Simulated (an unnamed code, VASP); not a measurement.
# SnAs in two plane-wave programs

One calculation is typed for both programs; each brings its own data sets and cutoff. How far apart do they land?

Calculated with the unnamed code; plane waves, with VASP 6.6.1 beside it; relaxation of cell and atoms at PBEsol.

The database entry behind the starting cell differs from later determinations by our own check (an axis about 0.7 % short against later determinations), so it need not match the best structure at ambient conditions.

## 1. The starting structure

It takes space group Fm-3m (No. 225, cubic). Conventional cell: a = 5.681 Å, b = 5.681 Å, c = 5.681 Å, α = 90.00°, β = 90.00°, γ = 90.00°. Nearest to Sn lie 6 As at 2.84 Å. Nearest to As lie 6 Sn at 2.84 Å. Farther neighbours are not listed.

## 2. The unnamed code: relaxation of cell and atoms, PBEsol

The unnamed code runs on its default PAW (the set named soft_2) files.

The relaxed volume is the usual yardstick between codes: its relative difference is about their pressure difference at one cell divided by the bulk modulus.

Contents of input.yaml:

```yaml
crystal:
  lattice:
    - [0.0, 2.8405, 2.8405]
    - [2.8405, 0.0, 2.8405]
    - [2.8405, 2.8405, 0.0]
  atoms:
    - { symbol: Sn, position: [0.0, 0.0, 0.0] }
    - { symbol: As, position: [0.5, 0.5, 0.5] }
hamiltonian:
  xc: pbesol
  pseudopotentials: { kind: paw }
kpoints:
  mp_grid: { grid: [6, 6, 6] }
scf:
  occupations: { method: gaussian, width: 0.03 }
relax:
  f_tol: 0.01
  max_steps: 60
  cell: { stress_tol: 0.05 }
output:
  forces: true
  stress: true
```

Started as:

```bash
dft run input.yaml --threads 4 --pin off --max-ram 9216MiB --backend cpu --events-out ev --progress --plain --runs-dir out
```

Numbers of over 12 decimals in the logs are rounded to 6 here.

The program printed:

```text
Engine: dft, x86_64-unknown-linux-gnu
Pseudopotentials: kind: paw
Pseudopotential: Sn, paw, valence charge 14, recommended cutoff 420 eV (normal), Sn.paw
Pseudopotential: As, paw, valence charge 15, recommended cutoff 420 eV (normal), As.paw
Functional definition: PBEsol
  exchange = pbesol_x
  correlation = pbesol_c
Crystal: 2 atoms, lattice volume = 45.837 Å³
Basis set: ecut = 420 eV, 893 PW (Γ), exchange–correlation on 54×54×54 points (8 copies of the dense FFT grid, shifted against one another)
Bands: 19, of which v1, the nominal top of the filled ones, is band 15 counted from 1 (14 counted from 0)
Symmetry: 48 space group operations
Space group: Fm-3m (ITA 225), of the structure as read, at distance tolerance 3.6e-5 Å
k-points: 16 of 216
Non-local potential: Sn, projectors of the file, l = 0: 2, l = 1: 2, l = 2: 2, l = 3: 2
Non-local potential: As, projectors of the file, l = 0: 2, l = 1: 2, l = 2: 3, l = 3: 1
PAW form: soft (Blöchl's): semilocal exchange-correlation on the pseudo side does not see the compensation charge
PAW frozen core: Sn, regenerated for the run's functional, and the local potential with it (the file was generated under x = pbe(κ = 0.804, μ = 0.219515), c = pbe(β = 0.066725))
PAW frozen core: As, regenerated for the run's functional, and the local potential with it (the file was generated under x = pbe(κ = 0.804, μ = 0.219515), c = pbe(β = 0.066725))
PAW one-centre angular grid: Sn, 590 points (default); XC on 64 Gauss nodes
PAW one-centre angular grid: As, 590 points (default); XC on 64 Gauss nodes
Initial density: superposition of atomic densities (neutral atoms: chi_scale 0, normalization atom), corrected by the library's trained network
Initial wavefunctions: pseudopotential atomic-orbital guess
Functional: x = pbesol(κ = 0.804, μ = 0.123457), c = pbesol(β = 0.046)
SCF iter   1: F=—  HF=-10762.937481 eV  |F-HF|=—  |Δ(HF+E_count)|=         —  Δρ=2.98e-3  dr2=6.05e-3  ethr=1.77e-3  ⟨swp⟩=6.2  Hψ=1497  notcnv=0
preconditioner: auto → none  [insulator: Δε(μ)=0.169 eV  Ē_g=18.420 eV  σ=0.030 eV  W_gap=0.92  n_scr=14 (ndim 8)  ℏωp=23.9 eV  f_vac=0.000  D(μ)=1.61/eV (n_scr^D=14)  ε∞_Penn≈2.7]
SCF iter   2: F=—  HF=-10762.933907 eV  |F-HF|=—  |Δ(HF+E_count)|=   3.57e-3  Δρ=9.67e-4  dr2=3.60e-4  ethr=2.08e-5  ⟨swp⟩=2.6  Hψ=687  notcnv=0  defer=7
SCF iter   3: F=—  HF=-10762.933758 eV  |F-HF|=—  |Δ(HF+E_count)|=   1.49e-4  Δρ=3.18e-4  dr2=5.28e-5  ethr=1.24e-6  ⟨swp⟩=2.0  Hψ=528  notcnv=0  defer=7
SCF iter   4: F=—  HF=-10762.933759 eV  |F-HF|=—  |Δ(HF+E_count)|=   1.21e-6  Δρ=1.25e-4  dr2=4.09e-6  ethr=1.82e-7  ⟨swp⟩=2.0  Hψ=350  notcnv=0  defer=7
SCF iter   5: F=—  HF=-10762.933762 eV  |F-HF|=—  |Δ(HF+E_count)|=   2.46e-6  Δρ=2.06e-5  dr2=1.32e-7  ethr=1.41e-8  ⟨swp⟩=2.0  Hψ=426  notcnv=0  defer=7
SCF iter   6: F=-10762.933762 eV  HF=-10762.933762 eV  |F-HF|=1.45e-9  |Δ(HF+E_count)|=   5.96e-8  Δρ=3.24e-6  dr2=2.43e-9  ethr=3.45e-10  ⟨swp⟩=4.1  Hψ=955  notcnv=0
SCF 1 converged in 6 iterations: F = -10762.933762 eV  dr2 = 2.43e-9
  greatest PAW one-centre occupation: 0.999 electrons in one spin orbital (limit 2), on the As atom at site 1 (counted from 0), in its partial waves of l = 2
relax step   1: F+E_penalty+E_count = -10762.93376164 eV  Δ(F+E_penalty+E_count) = +0.000e0 eV  max|allowed force component| = 2.531e-30 eV/Å  Δτ_max = 0.0000 Å  P = +0.994 GPa  Ω = 45.837 Å³  (6 SCF iters, dr2 threshold 1.00e-7 eV, accepted)
[...]
relax step   2: F+E_penalty+E_count = -10762.93355047 eV  Δ(F+E_penalty+E_count) = +2.112e-4 eV  max|allowed force component| = 2.169e-30 eV/Å  Δτ_max = 0.0000 Å  P = -0.923 GPa  Ω = 47.045 Å³  energy of the carried Pulay correction = -3.010e-4 eV  (4 SCF iters, dr2 threshold 2.00e-7 eV, accepted)
[...]
relax step   3: F+E_penalty+E_count = -10762.93545674 eV  Δ(F+E_penalty+E_count) = -1.906e-3 eV  max|allowed force component| = 1.874e-30 eV/Å  Δτ_max = 0.0000 Å  P = -0.023 GPa  Ω = 46.456 Å³  energy of the carried Pulay correction = -1.552e-4 eV  (4 SCF iters, dr2 threshold 2.00e-7 eV, accepted)
[...]
relax step   4: F+E_penalty+E_count = -10762.93559416 eV  Δ(F+E_penalty+E_count) = -1.374e-4 eV  max|allowed force component| = 1.183e-30 eV/Å  Δτ_max = 0.0000 Å  P = -0.024 GPa  Ω = 46.456 Å³  stress off target by 2.36e-2 GPa  SCF on the basis re-selected at this cell (its energy is not comparable with the rows above)  (5 SCF iters)
basis re-selected at this cell: Δ(F+E_penalty+E_count) = -1.374e-4 eV, ΔP = -0.000 GPa vs the last step (what re-selecting the basis moved, of the pressure what is left beyond the Pulay correction that the steps carried, after the strain that the cell walked since its last selection, with what the two solves' SCF thresholds leave and, on support functions, any second-order correction that the steps lacked; it is no m [...]
SCF converged after 5 iterations
Free energy (F): -10762.935594 eV
Harris-Foulkes:  -10762.935594 eV  (|F-HF|=3.64e-12)
Internal energy: -10762.934871 eV  (E = F + TS)
E sigma→0 (E₀):  -10762.935233 eV
Entropy (-TS):   -0.000723 eV (-0.361 meV/atom)
Fermi energy:    10.848709 eV
--- Per-component energies (eV) ---
  E_band       = -297.673542
  E_kinetic    = 290.619172
  E_local      = -2464.263955  (includes V_loc(G=0)·N_el)
  E_nonlocal   = -698.692994
  E_hartree    = 1437.571811
  E_xc         = -458.387926
  E_vxc        = -176.768239  (∫ρ·V_xc dr)
  E_paw        = -5858.203239  (= ΣΔE_a)
  E_vpaw       = -123.711201  (= ΣTr[D̂ρ^β])
  E_aug_tail   = 0.000008  (compensation charges beyond the density's cutoff)
  E_ewald      = -3012.829018
  E_core_change = 1.251268  (= ΣΔE_core)
  E_smearing   = -0.000723  (= −TS)
  E_closure    = 0.000000  (closes the sum)
  Σ components = -10762.935594   (vs F -10762.935594, Δ=0.00e0)
--- Forces (eV/Å), atoms counted from 1 ---
  atom   1  Sn    -0.00000000     0.00000000    -0.00000000
  atom   2  As     0.00000000     0.00000000    -0.00000000
  max |Σ_I F_I| component: 1.58e-30 eV/Å
--- Stress (GPa, compression-positive) ---
       -0.023587      -0.000000      -0.000000
       -0.000000      -0.023587      -0.000000
        0.000000      -0.000000      -0.023587
  P = ⅓ Tr σ = -0.0236 GPa (-0.236 kbar)
--- Relaxed structure (3 steps of the walk, 3 accepted, 1 SCFs on fresh bases) ---
  F+E_penalty+E_count = -10762.93559416 eV   max|allowed force component| = 1.183e-30 eV/Å   (the final SCF, on the basis selected at the relaxed cell)
  cell:  # Å, volume = 46.4556 Å³
    - [0, 2.853226, 2.853226]
    - [2.853226, 0, 2.853226]
    - [2.853226, 2.853226, 0]
  atoms:
    - { symbol: Sn, position: [0, 0, 0] }
    - { symbol: As, position: [0.5, 0.5, 0.5] }
```

The job ended after 1.9 s (4 threads of Intel Xeon Platinum 8488C (Sapphire Rapids), shared host; peak memory 0.39 GiB; 3.5 s of CPU time).

## 3. VASP: relaxation of cell and atoms, PBEsol

The same cell, functional, mesh and smearing now go to VASP, with its own data sets and cutoff.

Lines of VASP's logs that name or quote its potential files are left out.

Contents of INCAR:

```
SYSTEM = SnAs
PREC = Accurate
ENCUT = 450
EDIFF = 1E-06
NELM = 100
ISMEAR = 0
SIGMA = 0.03
LREAL = .FALSE.
ALGO = Normal
GGA = PS
LORBIT = 11
LWAVE = .FALSE.
LCHARG = .FALSE.
KPAR = 2
IBRION = 2
NSW = 50
ISIF = 3
EDIFFG = -0.01
```

Contents of POSCAR:

```
SnAs
1.0
    0.0000000000      2.8405000000      2.8405000000
    2.8405000000      0.0000000000      2.8405000000
    2.8405000000      2.8405000000      0.0000000000
Sn As
1 1
Direct
    0.0000000000      0.0000000000      0.0000000000
    0.5000000000      0.5000000000      0.5000000000
```

Contents of KPOINTS:

```
Automatic mesh
0
Gamma
6 6 6
0 0 0
```

Potentials, in the order of the species: Sn_d and As (PBE family, release 64).

Started as:

```bash
mpirun -np 2 vasp_std
```

The program printed:

```text
[banner, memory and clock lines left out]
running    2 mpi-ranks, on    1 nodes
 distrk:  each k-point on    1 cores,    2 groups
 distr:  one band on    1 cores,    1 groups

 POSCAR found type information on POSCAR SnAs
 POSCAR found :  2 types and       2 ions
|                                                                             |
|               ----> ADVICE to this user running VASP <----                  |
|                                                                             |
|     You enforced a specific xc type in the INCAR file but a different       |
|     [... a line on the potential file left out ...]
|     I HOPE YOU KNOW WHAT YOU ARE DOING!                                     |
|                                                                             |

 LDA part: xc-table for (Slater+PW92), standard interpolation
 POSCAR, INCAR and KPOINTS ok, starting setup
 FFT: planning ... GRIDC
 FFT: planning ... GRID_SOFT
 FFT: planning ... GRID
 WAVECAR not read
 entering main loop
       N       E                     dE             d eps       ncg     rms          rms(c)
DAV:   1     0.113203960021E+03    0.11320E+03   -0.86857E+03   421   0.162E+03
DAV:   2    -0.863623077141E+00   -0.11407E+03   -0.11121E+03   436   0.375E+02
DAV:   3    -0.941003949449E+01   -0.85464E+01   -0.83636E+01   531   0.959E+01
DAV:   4    -0.959931213219E+01   -0.18927E+00   -0.18922E+00   471   0.160E+01
DAV:   5    -0.960544343785E+01   -0.61313E-02   -0.61312E-02   598   0.273E+00    0.278E+00
DAV:   6    -0.950750772438E+01    0.97936E-01   -0.19854E-01   580   0.550E+00    0.163E+00
DAV:   7    -0.949738252181E+01    0.10125E-01   -0.53487E-02   550   0.219E+00    0.502E-01
DAV:   8    -0.949632455047E+01    0.10580E-02   -0.47295E-03   519   0.885E-01    0.623E-02
DAV:   9    -0.949631253029E+01    0.12020E-04   -0.38046E-04   517   0.268E-01    0.558E-02
DAV:  10    -0.949631318571E+01   -0.65542E-06   -0.28529E-05   501   0.449E-02    0.274E-02
DAV:  11    -0.949631046800E+01    0.27177E-05   -0.12731E-05   551   0.438E-02    0.264E-03
DAV:  12    -0.949631034918E+01    0.11881E-06   -0.97030E-07   269   0.105E-02
   1 F= -.94963103E+01 E0= -.94959490E+01  d E =-.949631E+01
 curvature:   0.00 expect dE= 0.000E+00 dE for cont linesearch  0.000E+00
 trial: gam= 0.00000 g(F)=  0.432E-60 g(S)=  0.741E-02 ort = 0.000E+00 (trialstep = 0.100E+01)
 search vector abs. value=  0.741E-02
 bond charge predicted
       N       E                     dE             d eps       ncg     rms          rms(c)
DAV:   1    -0.957985077067E+01   -0.83540E-01   -0.19131E+00   506   0.271E+01    0.156E+00
DAV:   2    -0.951517038884E+01    0.64680E-01   -0.10931E-01   496   0.672E+00    0.708E-01
DAV:   3    -0.949863332792E+01    0.16537E-01   -0.50662E-02   525   0.416E+00    0.970E-02
DAV:   4    -0.949820882339E+01    0.42450E-03   -0.17876E-03   466   0.565E-01    0.470E-02
DAV:   5    -0.949803141009E+01    0.17741E-03   -0.13742E-04   621   0.129E-01    0.158E-02
DAV:   6    -0.949802214775E+01    0.92623E-05   -0.38673E-05   531   0.124E-01    0.503E-03
DAV:   7    -0.949802136916E+01    0.77859E-06   -0.17509E-06   291   0.184E-02
   2 F= -.94980214E+01 E0= -.94976600E+01  d E =-.171102E-02
 trial-energy change:   -0.001711  1 .order   -0.001802   -0.007411    0.003806
 step:   0.6496(harm=  0.6607)  dis= 0.00000  next Energy=    -9.498692 (dE=-0.238E-02)
 bond charge predicted
       N       E                     dE             d eps       ncg     rms          rms(c)
DAV:   1    -0.950883736521E+01   -0.10815E-01   -0.22811E-01   506   0.897E+00    0.551E-01
DAV:   2    -0.950077669395E+01    0.80607E-02   -0.13972E-02   496   0.243E+00    0.247E-01
DAV:   3    -0.949878982457E+01    0.19869E-02   -0.58738E-03   517   0.144E+00    0.354E-02
DAV:   4    -0.949874403051E+01    0.45794E-04   -0.20472E-04   441   0.181E-01    0.173E-02
DAV:   5    -0.949872721732E+01    0.16813E-04   -0.16098E-05   604   0.426E-02    0.410E-03
DAV:   6    -0.949872710197E+01    0.11536E-06   -0.18858E-06   288   0.272E-02
   3 F= -.94987271E+01 E0= -.94983657E+01  d E =-.241675E-02
 curvature:  -0.33 expect dE=-0.507E-06 dE for cont linesearch -0.507E-06
 trial: gam= 0.00000 g(F)=  0.678E-60 g(S)=  0.154E-05 ort =-0.107E-03 (trialstep = 0.930E+00)
 search vector abs. value=  0.154E-05
 reached required accuracy - stopping structural energy minimisation
```

Hardware: 2 MPI ranks of Intel Xeon 6975P-C (Granite Rapids), shared host.

OUTCAR, selected parts (step 3):

```text
ion  position               nearest neighbor table
   1  0.000  0.000  0.000-   2 2.84   2 2.84   2 2.84   2 2.84   2 2.84   2 2.84
   2  0.500  0.500  0.500-   1 2.84   1 2.84   1 2.84   1 2.84   1 2.84   1 2.84

  LATTYP: Found a face centered cubic cell.
 ALAT       =     5.6810000000

 Subroutine GETGRP returns: Found 48 space group operations
 (whereof 48 operations were pure point group operations)

The static configuration has the point symmetry O_h .

 Found     16 irreducible k-points:

   k-points           NKPTS =     16   k-points in BZ     NKDIM =     16   number of bands    NBANDS=     13

   dimension x,y,z NGX =    28 NGY =   28 NGZ =   28
   dimension x,y,z NGXF=    56 NGYF=   56 NGZF=   56

   ENCUT  =  450.0 eV  33.07 Ry    5.75 a.u.   6.95  6.95  6.95*2*pi/ulx,y,z

   NELECT =      19.0000    total number of electrons

 k-points in reciprocal lattice and weights: Automatic mesh
   0.00000000  0.00000000  0.00000000       0.005
   0.16666667  0.00000000  0.00000000       0.037
   0.33333333  0.00000000  0.00000000       0.037
   0.50000000  0.00000000  0.00000000       0.019
   0.16666667  0.16666667  0.00000000       0.028
   0.33333333  0.16666667  0.00000000       0.111
   0.50000000  0.16666667  0.00000000       0.111
  -0.33333333  0.16666667  0.00000000       0.111
  -0.16666667  0.16666667  0.00000000       0.056
[...]
-0.33333333  0.33333333  0.16666667       0.111
  -0.33333333  0.50000000  0.16666667       0.056

 average (electrostatic) potential at core
       1 -99.8614       2 -47.4267

 E-fermi :   6.7657

 k-point     1 :       0.0000    0.0000    0.0000
  band No.  band energies     occupation
    ...
      6      -6.2482      2.00000
      7       4.3726      2.00000
      8       5.9025      2.00000
      9       5.9025      2.00000
     10       5.9025      2.00000
     11      12.5013      0.00000
     12      12.5013      0.00000
     13      12.5013      0.00000

 k-point     2 :       0.1667    0.0000    0.0000
  band No.  band energies     occupation
    ...
      5     -14.4353      2.00000
      6      -5.9149      2.00000
      7       2.3830      2.00000
      8       5.9453      2.00000
      9       5.9453      2.00000
     10       7.2118      0.00000
     11      10.9632      0.00000
     12      10.9632      0.00000
     13      11.1208      0.00000

 k-point     3 :       0.3333    0.0000    0.0000
  band No.  band energies     occupation
    ...
      5     -14.4233      2.00000
      6      -4.9843      2.00000
      7      -0.1225      2.00000
      8       6.1519      2.00000
      9       6.1519      2.00000
     10       7.8066      0.00000
     11       9.1661      0.00000
     12       9.1661      0.00000
     13       9.8730      0.00000

  Total       -0.0046084     -0.0046084     -0.0046084     -0.0000000      0.0000000     -0.0000000
  in kB       -0.1586835     -0.1586835     -0.1586835     -0.0000000      0.0000000     -0.0000000
  external PRESSURE =      -0.1586835 kB  Pullay stress =       0.0000000 kB

  energy-cutoff  :      450.00
  volume of cell :       46.53
      direct lattice vectors                 reciprocal lattice vectors
     0.000000000  2.854742483  2.854742483    -0.175147147  0.175147147  0.175147147
     2.854742483  0.000000000  2.854742483     0.175147147 -0.175147147  0.175147147
     2.854742483  2.854742483 -0.000000000     0.175147147  0.175147147 -0.175147147

 POSITION                                       TOTAL-FORCE (eV/Angst)
 -----------------------------------------------------------------------------------
      0.00000      0.00000      0.00000        -0.000000     -0.000000     -0.000000
      2.85474      2.85474      2.85474         0.000000      0.000000      0.000000
 -----------------------------------------------------------------------------------
    total drift:                               -0.000000     -0.000000      0.000000

  FREE ENERGIE OF THE ION-ELECTRON SYSTEM (eV)
  ---------------------------------------------------
  free  energy   TOTEN  =        -9.4987271020 eV

  energy  without entropy=       -9.4980043784  energy(sigma->0) =       -9.49836574

 reached required accuracy - stopping structural energy minimisation

 total charge
# of ion       s       p       d       tot
------------------------------------------
    1        1.224   0.950  10.019  12.193
    2        1.260   1.447   0.035   2.742
--------------------------------------------------
tot          2.484   2.397  10.054  14.935

[... 3 further parts left out ...]
```

CONTCAR:

```
SnAs
   1.00000000000000
     0.0000000000000000    2.8547424832587596    2.8547424832587596
     2.8547424832587596    0.0000000000000000    2.8547424832587596
     2.8547424832587596    2.8547424832587596   -0.0000000000000000
  Sn              As
     1     1
Direct
     0.0000000000000000    0.0000000000000000    0.0000000000000000
     0.5000000000000000    0.5000000000000000    0.5000000000000000
```

## 4. Differences

Known differences besides the PAW data sets themselves: both relaxations stop at a tolerance, which leaves soft axes loose, and VASP keeps its plane-wave basis; the data sets hold 29 valence electrons in the unnamed code (default PAW (the set named soft_2) files) and 19 in VASP; the cutoff is 420 eV in the unnamed code and 450 eV in VASP; the unnamed code makes its cores anew for this functional, VASP keeps those of its PBE data sets; VASP leaves aspherical gradient terms in its spheres out (LASPH is not set), the unnamed code keeps them; the unnamed code adds a Pulay correction to the stress that steers its cell, VASP none. Total energies have different zeros and are not compared.

The two programs side by side:

```tsv
quantity	unnamed code	VASP	difference
volume (Å³)	46.46	46.53	-0.16 %
edge a after relaxation, in the typed setting (Å)	4.035	4.037	-0.05 %
```

The walks stopped with -0.02 GPa left in the unnamed code and -0.02 GPa in VASP; each walk ends within a tolerance, so the volume difference is uncertain by about these residues over the bulk modulus, most in soft cells.

## 5. Summary of results

- difference in volume (relaxation of cell and atoms, PBEsol): -0.16 %

In words: The difference in volume is -0.16 % (relaxation of cell and atoms, PBEsol), within the 1.2 % picked in this series as the mark of a large difference, as far as the stopping tolerances let one tell. Differences of this kind measure data sets and numerical settings, not the functional's error against experiment.

[Lines on the potential files, build, host, timing and source positions are cut from VASP's logs without a mark.]

[Logs are printed without paths, hosts, clocks, repeated set-up lines and the standing remarks that a program may print on its own settings, such as how far it seeks lower states.]

[Hosts, paths, dates, database ids (printed as entryN), source tags and the programs' standing remarks are cut or masked in the printed files.]
